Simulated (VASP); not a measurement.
# InMo59S119 (a cell with a defect) in VASP: a series of runs

InMo59S119 (a cell with a defect) is run at these levels: PBE; tasks: single point.

Program: VASP 6.6.1. These are calculated values, not measurements. Logs are shortened: lines on timing, memory, paths and dates and some standing lists are left out, and cuts for length are marked.

## 1. The cell of the first run

The cell holds a defect, 179 atoms: a = 15.612 Å, b = 16.224 Å, c = 12.083 Å, α = 90.00°, β = 90.00°, γ = 90.00°.

## 2. Single point, PBE

INCAR reads:

```
PREC = Accurate ; ENCUT = 400
EDIFF = 1E-6 ; ISMEAR = -1
SIGMA = 0.01 ; LREAL = Auto
LASPH = T ; NELM = 120
ALGO = Normal ; ISIF = 2
LWAVE = F ; LCHARG = F
GGA = PE ; NBANDS = 872
NELECT = 1554.0 ; GGA_COMPAT = F
LUSENCCL = F
```

KPOINTS reads:

```
regular mesh
0
Gamma
  1 1 1
```

POSCAR reads:

```
InMo59S119
1.0
   15.6116446604      0.0000001412      0.0000000000
   -0.0000001467     16.2240970449      0.0000000000
    0.0000000000      0.0000000000     12.0827026882
Mo S In
59 119 1
Direct
   -0.0000518265      0.2225061362      0.2505735610
    0.1001331453      0.0561268220      0.2503078526
   -0.0000550780      0.1112333702      0.7503525590
    0.0999601336      0.2778701271      0.7502912554
    0.0016052518      0.5561590569      0.2508410000
    0.1000065363      0.3894256849      0.2504905613
[... 171 lines left out ...]
    0.9003702750      0.9446098755      0.1195581636
    0.5798188210      0.5661111352      0.2831400629
```

Potentials or basis: VASP PAW PBE potentials, release 64 (Mo_sv, S, In_d).

The run is started by

```console
cat potpaw_PBE.64/Mo_sv/POTCAR potpaw_PBE.64/S/POTCAR potpaw_PBE.64/In_d/POTCAR > POTCAR
mpirun -np 1 vasp_gam > vasp.out
```

OUTCAR:

```text
PREC = Accurate
   ENCUT = 400
   EDIFF = 1E-6
   ISMEAR = -1
   LREAL = Auto
   LASPH = T
   NELM = 120
   ISIF = 2
   GGA = PE
   NELECT = 1554.0

 ion  position               nearest neighbor table
   1  1.000  0.223  0.251-  66 2.39  62 2.39  67 2.39 158 2.39 162 2.39  63 2.39  48 3.12   2 3.12
                            13 3.13   6 3.13  53 3.13  49 3.13
   2  0.100  0.056  0.250-  90 2.39  83 2.39  62 2.39  79 2.39  66 2.39  86 2.39  14 3.12  49 3.12
                             9 3.12   1 3.12  13 3.12  21 3.12
   3  1.000  0.111  0.750-  60 2.39 156 2.39  65 2.39 160 2.39  61 2.39  64 2.39  15 3.12  50 3.12
                             4 3.12  12 3.12  59 3.12  51 3.12
   4  0.100  0.278  0.750-  60 2.39  88 2.39  73 2.39  69 2.39  84 2.39  64 2.39   3 3.12  15 3.12
                            19 3.12   7 3.12  16 3.12  51 3.12
   5  0.002  0.556  0.251- 166 2.38  75 2.38 170 2.39  71 2.39  70 2.40  74 2.40  52 3.08  17 3.11
                             6 3.11  10 3.11  57 3.13  53 3.14
   6  0.100  0.389  0.250-  67 2.39  98 2.39  70 2.39  63 2.39  74 2.39  94 2.40   5 3.11  13 3.13
                            18 3.13   1 3.13  53 3.13  17 3.13
   7  1.000  0.445  0.751-  72 2.39 164 2.39  73 2.39  68 2.39  69 2.39 168 2.39   8 3.12  51 3.12
                            55 3.12   4 3.12  19 3.12  54 3.12
   8  0.100  0.611  0.750-  68 2.39  96 2.39  81 2.39  77 2.39  72 2.39  92 2.39   7 3.12  19 3.12
                            23 3.12  55 3.12  11 3.12  20 3.12
   9  0.001  0.889  0.250-  78 2.39  83 2.39  82 2.39  79 2.39 174 2.39 178 2.39  57 3.11  49 3.11
                            21 3.11   2 3.12  10 3.12  56 3.12
  10  0.100  0.723  0.250- 102 2.39 106 2.39  82 2.39  78 2.39  75 2.39  71 2.40  57 3.10  22 3.11
                            21 3.11   5 3.11   9 3.12  17 3.12
  11  1.000  0.778  0.750-  81 2.39  80 2.39  76 2.39 172 2.39  77 2.39 176 2.39  55 3.12  58 3.12
                            23 3.12  12 3.12   8 3.12  59 3.12
  12  0.100  0.945  0.750- 104 2.39  76 2.39  61 2.39  80 2.39  65 2.39 100 2.39  15 3.12   3 3.12
                            24 3.12  23 3.12  59 3.12  11 3.12
  13  0.200  0.223  0.251-  91 2.39  63 2.39  90 2.39  86 2.39  67 2.39  87 2.40  25 3.11   2 3.12
                             6 3.13   1 3.13  14 3.13  18 3.13
  14  0.300  0.055  0.250- 107 2.39 110 2.39 114 2.39  86 2.39  90 2.39 103 2.40  21 3.11  25 3.11
                             2 3.12  26 3.12  33 3.12  13 3.13
  15  0.200  0.111  0.750-  89 2.39  61 2.39  84 2.39  65 2.39  85 2.39  88 2.39  27 3.12   3 3.12
                             4 3.12  12 3.12  24 3.12  16 3.12
  16  0.300  0.278  0.750- 108 2.39  84 2.39 112 2.39  97 2.39  88 2.39  93 2.39  27 3.12  19 3.12
                            28 3.12   4 3.12  15 3.12  31 3.12
  17  0.201  0.556  0.249-  71 2.38  75 2.39  99 2.39  94 2.39  98 2.40  95 2.41  29 3.08  22 3.11
                             5 3.11  18 3.12  10 3.12   6 3.13
  18  0.300  0.390  0.249-  98 2.39  94 2.39  91 2.39 121 2.40  87 2.40 118 2.41  30 3.09  17 3.12
                             6 3.13  13 3.13  25 3.14  29 3.14
  19  0.200  0.444  0.750-  69 2.39  96 2.39  97 2.39  73 2.39  92 2.39  93 2.39   8 3.12  16 3.12
                             4 3.12  20 3.12  31 3.12   7 3.12
  20  0.300  0.611  0.749-  92 2.39 119 2.39 105 2.39 101 2.39  96 2.39 116 2.40  32 3.12  35 3.12
                            31 3.12  23 3.12  19 3.12   8 3.12
  21  0.200  0.889  0.249- 107 2.39  79 2.39 102 2.39 103 2.39  83 2.39 106 2.39  14 3.11   9 3.11
                            10 3.11  33 3.11   2 3.12  22 3.12
[... 193 lines left out ...]
 177  0.801  0.778  0.120-  45 2.38  56 2.39  57 2.40
 178  0.900  0.945  0.120-  49 2.39  56 2.39   9 2.39
 179  0.580  0.566  0.283- 141 2.52 142 2.52 122 2.71 145 2.78 146 2.80  29 2.89  34 2.89  30 3.20
                            45 3.21  41 3.51  52 3.52

  LATTYP: Found a simple orthorhombic cell.
 ALAT       =    12.0827026882
 B/A-ratio  =     1.2920656134
 C/A-ratio  =     1.3427539735

  Lattice vectors:

 A1 = (   0.0000000000,   0.0000000000,  12.0827026882)
 A2 = (  15.6116446604,   0.0000001412,   0.0000000000)
 A3 = (  -0.0000001467,  16.2240970449,   0.0000000000)

Analysis of symmetry for initial positions (statically):
=====================================================================
 Subroutine PRICEL returns:
 Original cell was already a primitive cell.

 Routine SETGRP: Setting up the symmetry group for a
 simple orthorhombic supercell.

 Subroutine GETGRP returns: Found  1 space group operations
 (whereof  1 operations were pure point group operations)
 out of a pool of  8 trial point group operations.

The static configuration has the point symmetry C_1 .

Analysis of symmetry for dynamics (positions and initial velocities):
=====================================================================
 Subroutine PRICEL returns:
 Original cell was already a primitive cell.

 Routine SETGRP: Setting up the symmetry group for a
 simple orthorhombic supercell.

 Subroutine GETGRP returns: Found  1 space group operations
 (whereof  1 operations were pure point group operations)
 out of a pool of  8 trial point group operations.

The dynamic configuration has the point symmetry C_1 .

 Subroutine INISYM returns: Found  1 space group operations
 (whereof  1 operations are pure point group operations),
 and found     1 'primitive' translations

----------------------------------------------------------------------------------------

                                     Primitive cell

  volume of cell :    3060.3654

  direct lattice vectors                    reciprocal lattice vectors
    15.611644660  0.000000141  0.000000000     0.064054750  0.000000001 -0.000000000
    -0.000000147 16.224097045  0.000000000    -0.000000001  0.061636712  0.000000000
     0.000000000  0.000000000 12.082702688     0.000000000 -0.000000000  0.082762940

  length of vectors
    15.611644660 16.224097045 12.082702688     0.064054750  0.061636712  0.082762940

  position of ions in fractional coordinates (direct lattice)
     0.999948174  0.222506136  0.250573561
     0.100133145  0.056126822  0.250307853
     0.999944922  0.111233370  0.750352559
     0.099960134  0.277870127  0.750291255
     0.001605252  0.556159057  0.250841000
     0.100006536  0.389425685  0.250490561
[... 103 lines left out ...]
     0.399816228  0.110500511  0.380343195
     0.498870770  0.276689623  0.379920089
   k-points           NKPTS =      1   k-points in BZ     NKDIM =      1   number of bands    NBANDS=    872
   number of dos      NEDOS =    301   number of ions     NIONS =    179
   total plane-waves  NPLWV = 933120
   dimension x,y,z NGX =   108 NGY =  108 NGZ =   80
   dimension x,y,z NGXF=   216 NGYF=  216 NGZF=  160
   ions per type =              59 119   1
   NGX,Y,Z   is equivalent  to a cutoff of  11.50, 11.07, 11.01 a.u.
   NGXF,Y,Z  is equivalent  to a cutoff of  23.00, 22.13, 22.01 a.u.
 SYSTEM =  unknown system
   PREC   = accura    normal or accurate (medium, high low for compatibility)
   ISTART =      0    job   : 0-new  1-cont  2-samecut
   ICHARG =      2    charge: 1-file 2-atom 10-const
   ISPIN  =      1    spin polarized calculation?
   LNONCOLLINEAR =      F non collinear calculations
   LSORBIT =      F    spin-orbit coupling
   LASPH  =      T    aspherical Exc in radial PAW
   ENCUT  =  400.0 eV  29.40 Ry    5.42 a.u.  25.46 26.46 19.70*2*pi/ulx,y,z
   NELM   =    120;   NELMIN=  2; NELMDL= -5     # of ELM steps
   EDIFF  = 0.1E-05   stopping-criterion for ELM
   LREAL  =      T    real-space projection
   EDIFFG = 0.1E-04   stopping-criterion for IOM
   NSW    =      0    number of steps for IOM
   IBRION =     -1    ionic relax: 0-MD 1-quasi-New 2-CG
   NFREE  =      0    steps in history (QN), initial steepest desc. (CG)
   ISIF   =      2    stress and relaxation
   ISYM   =      2    0-nonsym 1-usesym 2-fastsym
   POTIM  = 0.5000    time-step for ionic-motion
   TEBEG  =    0.0;   TEEND  =   0.0 temperature during run
   PSTRESS=    0.0 pullay stress
   NELECT =    1554.0000    total number of electrons
   NUPDOWN=      -1.0000    fix difference up-down
   EMIN   =  10.00;   EMAX   =-10.00  energy-range for DOS
   EFERMI =   0.00;   METHOD = LEGACY
   ISMEAR =    -1;   SIGMA  =   0.01  broadening in eV -4-tet -1-fermi 0-gaus
   EFERMI_NEDOS =   21; number of points for ismear=-14 and -15
   IALGO  =     38    algorithm
   IMIX   =      4    mixing-type and parameters
     AMIX     =   0.40;   BMIX     =  1.00
     AMIX_MAG =   1.60;   BMIX_MAG =  1.00
  volume/ion in A,a.u.               =      17.10       115.38
  Fermi-wavevector in a.u.,A,eV,Ry     =   1.306073  2.468120 23.209176  1.705826
  Thomas-Fermi vector in A             =   2.436899
   LORBIT       =      0    0 simple, 1 ext, 2 COOP (PROOUT), +10 PAW based schemes
   GGA     = PE    functional components
   LHFCALC =     F    Hartree Fock is set to
   AEXX    =    0.0000 exact exchange contribution
   IVDW    =     0    specifies the selected vdW correction
   LEPSILON=     F    determine dielectric tensor
   LRPA    =     F    only Hartree local field effects (RPA)
 non-spin polarized calculation
  energy-cutoff  :      400.00
  volume of cell :     3060.37
 maximum number of plane-waves:     27791
 NGX is ok and might be reduce to   108
   NGX = 51   NGY = 53   NGZ = 39

 number of electron    1554.0000405 magnetization

 Free energy of the ion-electron system (eV)
  ---------------------------------------------------
  ext. energy  EPLUGINS =         0.00000000
  ---------------------------------------------------
  free energy    TOTEN  =     -1275.87571053 eV

  energy without entropy =    -1275.87570361  energy(sigma->0) =    -1275.87570707

 E-fermi :   8.2207     XC(G=0): -11.0851

 val. band max:        8.1091237647   @ k =   0.0000   0.0000   0.0000
 cond. band min:       8.3323132692   @ k =   0.0000   0.0000   0.0000
 fundamental gap:      0.2231895046
 Fermi energy:         8.2207185736

 k-point     1 :       0.0000    0.0000    0.0000
  band No.  band energies     occupation
      1     -53.4649      2.00000
      2     -53.4520      2.00000
      3     -53.4515      2.00000
      4     -53.4507      2.00000
      5     -53.4475      2.00000
      6     -53.4387      2.00000
[... 781 lines left out ...]
    788       9.1763      0.00000
    789       9.2358      0.00000
 [bands above 789 left out]

------------------------ aborting loop because EDIFF is reached ----------------------------------------

  FORCE on cell =-STRESS in cart. coord.  units (eV):
  Direction    XX          YY          ZZ          XY          YZ          ZX
  --------------------------------------------------------------------------------------
  -------------------------------------------------------------------------------------
  Total      142.6377625    142.3232895    104.2573132     -0.1333875     -0.1262280      0.1581442
  in kB       74.6744131     74.5097786     54.5812942     -0.0698316     -0.0660835      0.0827924
  external PRESSURE =      67.9218286 kB  Pullay stress =       0.0000000 kB

 VOLUME and BASIS-vectors are now :
 -----------------------------------------------------------------------------
  energy-cutoff  :      400.00
  volume of cell :     3060.37
      direct lattice vectors                 reciprocal lattice vectors
    15.611644660  0.000000141  0.000000000     0.064054750  0.000000001 -0.000000000
    -0.000000147 16.224097045  0.000000000    -0.000000001  0.061636712  0.000000000
     0.000000000  0.000000000 12.082702688     0.000000000 -0.000000000  0.082762940

 POSITION                                       TOTAL-FORCE (eV/Angst)
 -----------------------------------------------------------------------------------
     15.61084      3.60996      3.02761         0.000301     -0.001108      0.000312
      1.56324      0.91061      3.02440        -0.000024     -0.000641     -0.000343
     15.61078      1.80466      9.06629        -0.001433      0.000684      0.000033
      1.56054      4.50819      9.06555        -0.000165      0.001010      0.000711
      0.02506      9.02318      3.03084         0.002040     -0.001948      0.001041
      1.56127      6.31808      3.02660        -0.000147     -0.001193     -0.000241
[... 171 lines left out ...]
     14.05626     15.32544      1.44459         0.000061     -0.000036      0.014071
      9.05193      9.18464      3.42110         0.032262     -0.016848      0.022352
 -----------------------------------------------------------------------------------
    total drift:                                0.003860     -0.004533     -0.006883

  FREE ENERGIE OF THE ION-ELECTRON SYSTEM (eV)
  ---------------------------------------------------
  free  energy   TOTEN  =     -1275.8757105340 eV

  energy  without entropy=    -1275.8757036081  energy(sigma->0) =    -1275.87570707
```

Wall time 8.2 min (1 × NVIDIA H100 80GB with 1 thread of AMD EPYC 7R13 (Zen 3), shared host); peak memory 2.4 GiB.

What came out:

| Item | Value |
| --- | --- |
| Free energy | -1275.8757 eV |
| Largest force | 0.043 eV/Å |

Levels at points of the mesh, in eV from the Fermi level:
| k point | band 774 | band 775 | band 776 | band 777 | band 778 | band 779 | band 780 | band 781 |
| --- | --- | --- | --- | --- | --- | --- | --- | --- |
| (0.00, 0.00, 0.00) | -0.62 | -0.34 | -0.22 | -0.11 | 0.11 | 0.63 | 0.70 | 0.75 |

Caveat: the k points lie up to 0.52 Å⁻¹ apart; the cell carries a net charge on a neutralising background, which shifts energy and pressure; the cell is charged against a uniform background, so pressure and absolute levels hang on convention; spin-orbit coupling is left out, which moves the levels of the heavy elements.

## 3. Single point, PBE

INCAR reads:

```
SYSTEM = InMo59S119
ALGO = Normal
EDIFF = 1E-6
ENCUT = 400
GGA = PE
GGA_COMPAT = .FALSE.
ISIF = 2
ISMEAR = -1
LASPH = .TRUE.
LCHARG = .FALSE.
LREAL = Auto
LUSENCCL = .FALSE.
LWAVE = .FALSE.
NBANDS = 872
NELECT = 1552.0
NELM = 120
PREC = Accurate
SIGMA = 0.01
```

KPOINTS reads:

```
k-points
0
G
  1 1 1
  0 0 0
```

POSCAR reads:

```
InMo59S119
1.0
   15.6116446604      0.0000001412      0.0000000000
   -0.0000001467     16.2240970449      0.0000000000
    0.0000000000      0.0000000000     12.0827026882
Mo S In
59 119 1
Direct
    0.0009580905      0.2216414473      0.2490963925
    0.1005511581      0.0553615348      0.2488346354
    0.0000859019      0.1111299640      0.7494267340
    0.1001385724      0.2778038679      0.7495936269
    0.0009332852      0.5552461903      0.2495612940
    0.1012245832      0.3887255956      0.2491502929
[... 171 lines left out ...]
    0.9003108310      0.9437823090      0.1182356299
    0.5591901095      0.5788867827      0.3611120540
```

Potentials or basis: VASP PAW PBE potentials, release 64 (Mo_sv, S, In_d).

The run is started by

```console
cat potpaw_PBE.64/Mo_sv/POTCAR potpaw_PBE.64/S/POTCAR potpaw_PBE.64/In_d/POTCAR > POTCAR
mpirun -np 1 vasp_gam > vasp.out
```

OUTCAR:

```text
SYSTEM = InMo59S119
   EDIFF = 1E-6
   ENCUT = 400
   GGA = PE
   ISIF = 2
   ISMEAR = -1
   LASPH = .TRUE.
   LREAL = Auto
   NELECT = 1552.0
   NELM = 120
   PREC = Accurate

 ion  position               nearest neighbor table
   1  0.001  0.222  0.249- 158 2.39 162 2.39  66 2.39  62 2.39  67 2.39  63 2.39   2 3.11  53 3.12
                            13 3.12  48 3.13  49 3.13   6 3.13
   2  0.101  0.055  0.249-  62 2.39  66 2.39  83 2.39  79 2.39  90 2.39  86 2.39   1 3.11  21 3.12
                            14 3.12  49 3.12   9 3.13  13 3.13
   3  0.000  0.111  0.749-  65 2.39  60 2.39 160 2.39 156 2.39  64 2.39  61 2.39  12 3.12  50 3.12
[... 1275 lines left out ...]
  Total      114.2477054    112.0738753     73.2549371     -2.0727874     -0.0092037      0.0172260
  in kB       59.8115127     58.6734586     38.3507799     -1.0851557     -0.0048184      0.0090182
  external PRESSURE =      52.2785837 kB  Pullay stress =       0.0000000 kB

 VOLUME and BASIS-vectors are now :
 -----------------------------------------------------------------------------
  energy-cutoff  :      400.00
  volume of cell :     3060.37
      direct lattice vectors                 reciprocal lattice vectors
    15.611644660  0.000000141  0.000000000     0.064054750  0.000000001 -0.000000000
    -0.000000147 16.224097045  0.000000000    -0.000000001  0.061636712  0.000000000
     0.000000000  0.000000000 12.082702688     0.000000000 -0.000000000  0.082762940

 POSITION                                       TOTAL-FORCE (eV/Angst)
 -----------------------------------------------------------------------------------
      0.01496      3.59593      3.00976        -0.000557      0.000008      0.000651
      1.56977      0.89819      3.00659         0.000044      0.000025      0.000400
      0.00134      1.80298      9.05510         0.000033      0.000308      0.000863
      1.56333      4.50712      9.05712        -0.000522      0.000207      0.000409
      0.01457      9.00837      3.01537        -0.000087     -0.001712      0.001007
      1.58028      6.30672      3.01041        -0.000156      0.001807      0.000589
[... 171 lines left out ...]
     14.05533     15.31202      1.42861         0.000476      0.000209      0.012344
      8.72988      9.39192      4.36321         0.006926     -0.009369     -0.008341
 -----------------------------------------------------------------------------------
    total drift:                               -0.003659      0.007184      0.001367

  FREE ENERGIE OF THE ION-ELECTRON SYSTEM (eV)
  ---------------------------------------------------
  free  energy   TOTEN  =     -1292.1950543460 eV

  energy  without entropy=    -1292.1950539659  energy(sigma->0) =    -1292.19505416
```

OSZICAR:

```text
N       E                     dE             d eps       ncg     rms          rms(c)
DAV:   1     0.202723151755E+05    0.20272E+05   -0.82277E+05  1960   0.149E+03
[... 13 lines left out ...]
DAV:  15    -0.129219503295E+04    0.55486E-03   -0.38954E-03  2264   0.107E-01    0.307E-01
DAV:  16    -0.129219498730E+04    0.45651E-04   -0.10928E-03  2168   0.500E-02    0.222E-01
DAV:  17    -0.129219504164E+04   -0.54343E-04   -0.37754E-04  2280   0.265E-02    0.131E-01
DAV:  18    -0.129219505562E+04   -0.13978E-04   -0.21922E-04  2216   0.236E-02    0.813E-02
DAV:  19    -0.129219505205E+04    0.35661E-05   -0.86593E-05  2232   0.143E-02    0.446E-02
DAV:  20    -0.129219505491E+04   -0.28525E-05   -0.30011E-05  2288   0.617E-03    0.227E-02
DAV:  21    -0.129219505435E+04    0.56121E-06   -0.76066E-06  1848   0.455E-03
   1 F= -.12921951E+04 E0= -.12921951E+04  d E =-.380165E-06
```

Wall time 7.6 min (1 × NVIDIA H100 80GB with 1 thread of AMD EPYC 7R13 (Zen 3), shared host); peak memory 2.4 GiB.

What came out:

```yaml
Free_energy: -1292.1951 eV
Largest_force: 0.028 eV/Å
```

Caveat: the k points lie up to 0.52 Å⁻¹ apart; the cell carries a net charge on a neutralising background, which shifts energy and pressure; the cell is charged against a uniform background, so pressure and absolute levels hang on convention; spin-orbit coupling is left out, which moves the levels of the heavy elements.
